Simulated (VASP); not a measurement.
# NaAg2 (Fd-3m) in VASP: a series of runs

The runs below take NaAg2 through single point, relaxation of cell and atoms, with PBEsol.

Everything below comes from runs of VASP 6.6.1. Logs are shortened: lines on timing, memory, paths and dates and some standing lists are left out, and cuts for length are marked.

### 1 The cell of the first run

It takes space group Fd-3m (No. 227, cubic). Conventional cell: a = 7.852 Å, b = 7.852 Å, c = 7.852 Å, α = 90.00°, β = 90.00°, γ = 90.00°. Within 4.3 Å of Na (site symmetry -43m) lie 12 Ag at 3.26 Å and 4 Na at 3.40 Å. Ag (site symmetry -3m) has 6 Ag at 2.78 Å and 6 Na at 3.26 Å within 3.7 Å.

### 2 Single point, PBEsol

Contents of INCAR:

```
ALGO = Fast
EDIFF = 1E-6
ENCUT = 520
GGA = PS
ISIF = 2
ISMEAR = 0
LASPH = T
LCHARG = F
LREAL = F
LWAVE = F
NBANDS = 38
NELM = 100
PREC = Accurate
SIGMA = 0.1
```

Contents of KPOINTS:

```
k-points
0
Gamma
  8 8 8
```

Contents of POSCAR:

```
NaAg2
1.0
    0.0000000000      3.9257793463      3.9257793463
    3.9257793463      0.0000000000      3.9257793463
    3.9257793463      3.9257793463      0.0000000000
Na Ag
2 4
Direct
    0.5000000000      0.5000000000      0.5000000000
    0.7500000000      0.7500000000      0.7500000000
    0.1250000000      0.1250000000      0.1250000000
    0.6250000000      0.1250000000      0.1250000000
    0.1250000000      0.1250000000      0.6250000000
    0.1250000000      0.6250000000      0.1250000000
```

Potentials or basis: VASP PAW PBE potentials, release 64 (Na_pv, Ag).

Run with:

```sh
cat potpaw_PBE.64/Na_pv/POTCAR potpaw_PBE.64/Ag/POTCAR > POTCAR
mpirun -np 1 vasp_std > vasp.out
```

OUTCAR:

```text
EDIFF = 1E-6
   ENCUT = 520
   GGA = PS
   ISIF = 2
   ISMEAR = 0
   LASPH = T
   LREAL = F
   NELM = 100
   PREC = Accurate

 ion  position               nearest neighbor table
   1  0.500  0.500  0.500-
   2  0.750  0.750  0.750-
   3  0.125  0.125  0.125-   4 2.78   5 2.78   6 2.78   5 2.78   6 2.78   4 2.78
   4  0.625  0.125  0.125-   3 2.78   5 2.78   6 2.78   3 2.78   5 2.78   6 2.78
   5  0.125  0.125  0.625-   3 2.78   3 2.78   4 2.78   6 2.78   6 2.78   4 2.78
   6  0.125  0.625  0.125-   3 2.78   5 2.78   3 2.78   4 2.78   5 2.78   4 2.78

  LATTYP: Found a face centered cubic cell.
 ALAT       =     7.8515586926

  Lattice vectors:

 A1 = (   0.0000000000,   3.9257793463,   3.9257793463)
 A2 = (   3.9257793463,   0.0000000000,   3.9257793463)
 A3 = (   3.9257793463,   3.9257793463,   0.0000000000)

Analysis of symmetry for initial positions (statically):
=====================================================================
 Subroutine PRICEL returns:
 Original cell was already a primitive cell.

 Routine SETGRP: Setting up the symmetry group for a
 face centered cubic supercell.

 Subroutine GETGRP returns: Found 48 space group operations
 (whereof 24 operations were pure point group operations)
 out of a pool of 48 trial point group operations.

The static configuration has the point symmetry T_d .
 The point group associated with its full space group is O_h .

Analysis of symmetry for dynamics (positions and initial velocities):
=====================================================================
 Subroutine PRICEL returns:
 Original cell was already a primitive cell.

 Routine SETGRP: Setting up the symmetry group for a
 face centered cubic supercell.

 Subroutine GETGRP returns: Found 48 space group operations
 (whereof 24 operations were pure point group operations)
 out of a pool of 48 trial point group operations.

The dynamic configuration has the point symmetry T_d .
 The point group associated with its full space group is O_h .

 Subroutine INISYM returns: Found 48 space group operations
 (whereof 24 operations are pure point group operations),
 and found     1 'primitive' translations

----------------------------------------------------------------------------------------

                                     Primitive cell

  volume of cell :     121.0062

  direct lattice vectors                    reciprocal lattice vectors
     0.000000000  3.925779346  3.925779346    -0.127363246  0.127363246  0.127363246
     3.925779346  0.000000000  3.925779346     0.127363246 -0.127363246  0.127363246
     3.925779346  3.925779346  0.000000000     0.127363246  0.127363246 -0.127363246

  length of vectors
     5.551890394  5.551890394  5.551890394     0.220599613  0.220599613  0.220599613

  position of ions in fractional coordinates (direct lattice)
     0.500000000  0.500000000  0.500000000
     0.750000000  0.750000000  0.750000000
     0.125000000  0.125000000  0.125000000
     0.625000000  0.125000000  0.125000000
     0.125000000  0.125000000  0.625000000
     0.125000000  0.625000000  0.125000000

  ion indices of the primitive-cell ions
   primitive index   ion index
                 1           1
                 2           2
                 3           3
                 4           4
                 5           5
                 6           6

----------------------------------------------------------------------------------------

 KPOINTS: k-points

Automatic generation of k-mesh.
 Grid dimensions read from file:
 generate k-points for:    8    8    8

 Generating k-lattice:

  Cartesian coordinates                     Fractional coordinates (reciprocal lattice)
    -0.015920406  0.015920406  0.015920406     0.125000000  0.000000000  0.000000000
     0.015920406 -0.015920406  0.015920406     0.000000000  0.125000000  0.000000000
     0.015920406  0.015920406 -0.015920406     0.000000000  0.000000000  0.125000000

  Length of vectors
     0.027574952  0.027574952  0.027574952

  Shift w.r.t. Gamma in fractional coordinates (k-lattice)
     0.000000000  0.000000000  0.000000000

 Subroutine IBZKPT returns following result:
 ===========================================

 Found     29 irreducible k-points:

 Following reciprocal coordinates:
            Coordinates               Weight
  0.000000  0.000000  0.000000      1.000000
  0.125000  0.000000  0.000000      8.000000
  0.250000  0.000000  0.000000      8.000000
  0.375000  0.000000  0.000000      8.000000
  0.500000  0.000000  0.000000      4.000000
  0.125000  0.125000  0.000000      6.000000
[... 16 lines left out ...]
  0.500000  0.250000  0.125000     48.000000
 -0.375000  0.250000  0.125000     24.000000
 [... further k-points ...]
   k-points           NKPTS =     29   k-points in BZ     NKDIM =     29   number of bands    NBANDS=     38
   number of dos      NEDOS =    301   number of ions     NIONS =      6
   total plane-waves  NPLWV =  74088
   dimension x,y,z NGX =    42 NGY =   42 NGZ =   42
   dimension x,y,z NGXF=    84 NGYF=   84 NGZF=   84
   ions per type =               2   4
   NGX,Y,Z   is equivalent  to a cutoff of  12.58, 12.58, 12.58 a.u.
   NGXF,Y,Z  is equivalent  to a cutoff of  25.15, 25.15, 25.15 a.u.
 SYSTEM =  unknown system
   PREC   = accura    normal or accurate (medium, high low for compatibility)
   ISTART =      0    job   : 0-new  1-cont  2-samecut
   ICHARG =      2    charge: 1-file 2-atom 10-const
   ISPIN  =      1    spin polarized calculation?
   LNONCOLLINEAR =      F non collinear calculations
   LSORBIT =      F    spin-orbit coupling
   LASPH  =      T    aspherical Exc in radial PAW
   ENCUT  =  520.0 eV  38.22 Ry    6.18 a.u.  10.32 10.32 10.32*2*pi/ulx,y,z
   NELM   =    100;   NELMIN=  2; NELMDL= -5     # of ELM steps
   EDIFF  = 0.1E-05   stopping-criterion for ELM
   LREAL  =      F    real-space projection
   EDIFFG = 0.1E-04   stopping-criterion for IOM
   NSW    =      0    number of steps for IOM
   IBRION =     -1    ionic relax: 0-MD 1-quasi-New 2-CG
   NFREE  =      0    steps in history (QN), initial steepest desc. (CG)
   ISIF   =      2    stress and relaxation
   ISYM   =      2    0-nonsym 1-usesym 2-fastsym
   POTIM  = 0.5000    time-step for ionic-motion
   TEBEG  =    0.0;   TEEND  =   0.0 temperature during run
   PSTRESS=    0.0 pullay stress
   NELECT =      58.0000    total number of electrons
   NUPDOWN=      -1.0000    fix difference up-down
   EMIN   =  10.00;   EMAX   =-10.00  energy-range for DOS
   EFERMI =   0.00;   METHOD = LEGACY
   ISMEAR =     0;   SIGMA  =   0.10  broadening in eV -4-tet -1-fermi 0-gaus
   EFERMI_NEDOS =   21; number of points for ismear=-14 and -15
   IALGO  =     68    algorithm
   IMIX   =      4    mixing-type and parameters
     AMIX     =   0.40;   BMIX     =  1.00
     AMIX_MAG =   1.60;   BMIX_MAG =  1.00
  volume/ion in A,a.u.               =      20.17       136.10
  Fermi-wavevector in a.u.,A,eV,Ry     =   1.281194  2.421106 22.333398  1.641458
  Thomas-Fermi vector in A             =   2.413578
   LORBIT       =      0    0 simple, 1 ext, 2 COOP (PROOUT), +10 PAW based schemes
   GGA     = PS    functional components
   LHFCALC =     F    Hartree Fock is set to
   AEXX    =    0.0000 exact exchange contribution
   IVDW    =     0    specifies the selected vdW correction
   LEPSILON=     F    determine dielectric tensor
   LRPA    =     F    only Hartree local field effects (RPA)
 non-spin polarized calculation
 RMM-DIIS sequential band-by-band and
 Gauss-broadening in eV      SIGMA  =   0.10
  energy-cutoff  :      520.00
  volume of cell :      121.01
 maximum number of plane-waves:      3287
 NGX is ok and might be reduce to    42
   NGX = 21   NGY = 21   NGZ = 21

 number of electron      58.0000027 magnetization

 Free energy of the ion-electron system (eV)
  ---------------------------------------------------
  ext. energy  EPLUGINS =         0.00000000
  ---------------------------------------------------
  free energy    TOTEN  =       -16.37329027 eV

  energy without entropy =      -16.36872762  energy(sigma->0) =      -16.37100894

 E-fermi :   5.0300     XC(G=0): -10.2862

 val. band max:        4.9673361401   @ k =   0.1250   0.0000   0.0000
 cond. band min:       5.0547590233   @ k =   0.1250   0.1250   0.0000
 fundamental gap:      0.0874228832
 Fermi energy:         5.0299761248

 k-point     1 :       0.0000    0.0000    0.0000
  band No.  band energies     occupation
      1     -18.9093      2.00000
      2     -18.9093      2.00000
      3     -18.9093      2.00000
      4     -18.8824      2.00000
      5     -18.8824      2.00000
      6     -18.8824      2.00000
[... 30 lines left out ...]
     37      10.3952      0.00000
     38      11.9785      0.00000

 k-point     2 :       0.1250    0.0000    0.0000
  band No.  band energies     occupation
      1     -18.9098      2.00000
      2     -18.9098      2.00000
      3     -18.9092      2.00000
      4     -18.8827      2.00000
      5     -18.8820      2.00000
      6     -18.8820      2.00000
[... 30 lines left out ...]
     37      10.8489      0.00000
     38      11.4584      0.00000

 k-point     3 :       0.2500    0.0000    0.0000
  band No.  band energies     occupation
      1     -18.9108      2.00000
      2     -18.9108      2.00000
      3     -18.9091      2.00000
      4     -18.8832      2.00000
      5     -18.8810      2.00000
      6     -18.8810      2.00000
[... 30 lines left out ...]
     37      11.3232      0.00000
     38      12.5153      0.00000

 k-point     4 :       0.3750    0.0000    0.0000
  band No.  band energies     occupation
      1     -18.9117      2.00000
      2     -18.9117      2.00000
      3     -18.9093      2.00000
      4     -18.8834      2.00000
      5     -18.8801      2.00000
      6     -18.8801      2.00000
[... 30 lines left out ...]
     37      12.0771      0.00000
     38      13.8579      0.00000
[... 703 lines left out ...]
      4     -18.8865      2.00000
      5     -18.8798      2.00000
      6     -18.8787      2.00000
[... 30 lines left out ...]
     37      12.3251      0.00000
     38      12.7262      0.00000

 k-point    23 :       0.5000    0.2500    0.1250
  band No.  band energies     occupation
      1     -18.9148      2.00000
      2     -18.9129      2.00000
      3     -18.9042      2.00000
      4     -18.8881      2.00000
      5     -18.8790      2.00000
      6     -18.8775      2.00000
[... 30 lines left out ...]
     37      11.9779      0.00000
     38      13.3814      0.00000

 k-point    24 :      -0.3750    0.2500    0.1250
  band No.  band energies     occupation
      1     -18.9153      2.00000
      2     -18.9133      2.00000
      3     -18.9036      2.00000
      4     -18.8887      2.00000
      5     -18.8786      2.00000
      6     -18.8771      2.00000
[... 30 lines left out ...]
     37      12.3157      0.00000
     38      13.3868      0.00000

 [... further k-points ...]

------------------------ aborting loop because EDIFF is reached ----------------------------------------

  FORCE on cell =-STRESS in cart. coord.  units (eV):
  Direction    XX          YY          ZZ          XY          YZ          ZX
  --------------------------------------------------------------------------------------
  -------------------------------------------------------------------------------------
  Total       -0.0691442     -0.0691442     -0.0691442      0.0000000      0.0000000      0.0000000
  in kB       -0.9155008     -0.9155008     -0.9155008      0.0000000      0.0000000      0.0000000
  external PRESSURE =      -0.9155008 kB  Pullay stress =       0.0000000 kB

 VOLUME and BASIS-vectors are now :
 -----------------------------------------------------------------------------
  energy-cutoff  :      520.00
  volume of cell :      121.01
      direct lattice vectors                 reciprocal lattice vectors
     0.000000000  3.925779346  3.925779346    -0.127363246  0.127363246  0.127363246
     3.925779346  0.000000000  3.925779346     0.127363246 -0.127363246  0.127363246
     3.925779346  3.925779346  0.000000000     0.127363246  0.127363246 -0.127363246

 POSITION                                       TOTAL-FORCE (eV/Angst)
 -----------------------------------------------------------------------------------
      3.92578      3.92578      3.92578         0.000000      0.000000      0.000000
      5.88867      5.88867      5.88867        -0.000000     -0.000000     -0.000000
      0.98144      0.98144      0.98144         0.000000     -0.000000      0.000000
      0.98144      2.94433      2.94433         0.000000     -0.000000      0.000000
      2.94433      2.94433      0.98144         0.000000     -0.000000      0.000000
      2.94433      0.98144      2.94433         0.000000     -0.000000      0.000000
 -----------------------------------------------------------------------------------
    total drift:                                0.000000      0.000000      0.000000

  FREE ENERGIE OF THE ION-ELECTRON SYSTEM (eV)
  ---------------------------------------------------
  free  energy   TOTEN  =       -16.3732902658 eV

  energy  without entropy=      -16.3687276181  energy(sigma->0) =      -16.37100894
```

Wall time 4.7 min (1 thread of Intel Xeon 8259CL, shared host); peak memory 0.31 GiB.

What came out:

```
Free energy            : -16.3733 eV
Pressure               : -0.1 GPa
Band gap on the k mesh : zero (bands 29 and 30 overlap by 2.43 eV)
```

Levels at points of the mesh, in eV from the Fermi level:
```
           k point  band 27  band 28  band 29  band 30  band 31  band 32
(0.00, 0.00, 0.00)    -2.70     0.51     1.20     1.20     1.20     3.35
(0.50, 0.00, 0.00)    -3.69    -2.70     0.68     1.70     1.70     2.11
(0.50, 0.50, 0.00)    -3.47    -3.47     0.21     0.21     0.55     0.55
```

Caveat: the PAW data sets were made with another functional, which shifts forces and pressure a little.

### 3 Relaxation of cell and atoms, PBEsol

This run uses another cell than the first one, of 21.51 Å³/atom.

Contents of INCAR:

```
SYSTEM = NaAg2
ALGO = Fast
EDIFF = 1E-6
EDIFFG = -0.005
ENCUT = 600
GGA = PS
IBRION = 2
ISIF = 3
ISMEAR = 0
LASPH = .True.
LCHARG = .False.
LREAL = .False.
LWAVE = .False.
NELM = 60
NSW = 70
PREC = Accurate
SIGMA = 0.1
```

Contents of KPOINTS:

```
k-points
0
Gamma
  8 8 8
  0 0 0
```

POSCAR: that of step 2 with these lines changed.

```diff
@@ -2,5 +2,5 @@
 1.0
-    0.0000000000      3.9257793463      3.9257793463
-    3.9257793463      0.0000000000      3.9257793463
-    3.9257793463      3.9257793463      0.0000000000
+    0.0000000000      4.0110474687      4.0110474687
+    4.0110474687      0.0000000000      4.0110474687
+    4.0110474687      4.0110474687      0.0000000000
 Na Ag
```

Potentials or basis: VASP PAW PBE potentials, release 64 (Na_pv, Ag).

Run with:

```sh
cat potpaw_PBE.64/Na_pv/POTCAR potpaw_PBE.64/Ag/POTCAR > POTCAR
mpirun -np 1 vasp_std > vasp.out
```

Run time: 24 min. Hardware: 1 thread of Intel Xeon 8259CL, shared host; peak memory 0.41 GiB.

Results (log left out):

```
Free energy                           : -16.3768 eV
Relaxed volume                        : 20.15 Å³/atom
Relaxed cell                          : a = 5.550 Å, b = 5.550 Å, c = 5.550 Å, α = 60.00°, β = 60.00°, γ = 60.00°
Space group after relaxing (to 0.1 Å) : Fd-3m (No. 227)
Energy gained by relaxing             : 14.9 meV/atom
Ionic steps                           : 13
Pressure after relaxing               : 0.0 GPa
Band gap on the k mesh                : zero (bands 29 and 30 overlap by 2.43 eV)
```

The path:
```
step  energy change (eV)  largest force (eV/Å)  pressure (GPa)  volume (Å³)
   1              0.0000                0.0000           -3.22       129.06
   2             -0.0890                0.0000           -0.18       121.16
   3             -0.0892                0.0000            0.05       120.79
   4             -0.0892                0.0000           -0.08       120.95
   5             -0.0892                0.0000           -0.07       120.94
   6             -0.0892                0.0000           -0.06       120.93
   7             -0.0892                0.0000           -0.06       120.93
   8             -0.0892                0.0000           -0.06       120.93
   9             -0.0892                0.0000           -0.06       120.93
  10             -0.0892                0.0000           -0.06       120.92
  11             -0.0892                0.0000           -0.05       120.92
  12             -0.0892                0.0000           -0.04       120.91
  13             -0.0892                0.0000           -0.03       120.88
```

Final structure:
```xyz
6
Lattice="0.0000 3.9244 3.9244 3.9244 0.0000 3.9244 3.9244 3.9244 0.0000" Properties=species:S:1:pos:R:3 pbc="T T T"
Na    3.9244    3.9244    3.9244
Na    5.8866    5.8866    5.8866
Ag    0.9811    0.9811    0.9811
Ag    0.9811    2.9433    2.9433
Ag    2.9433    2.9433    0.9811
Ag    2.9433    0.9811    2.9433
```

Levels at points of the mesh, in eV from the Fermi level:
```
           k point  band 26  band 27  band 28  band 29  band 30  band 31  band 32  band 33
(0.00, 0.00, 0.00)    -2.70    -2.70     0.51     1.20     1.20     1.20     3.35     3.35
(0.50, 0.00, 0.00)    -3.69    -3.69    -2.70     0.68     1.70     1.70     2.11     2.11
(0.50, 0.50, 0.00)    -3.73    -3.48    -3.48     0.22     0.22     0.55     0.55     7.04
```

Caveat: the PAW data sets were made with another functional, which shifts forces and pressure a little.

The gap in the log of VASP goes by the Fermi energy; the results here count the filled bands.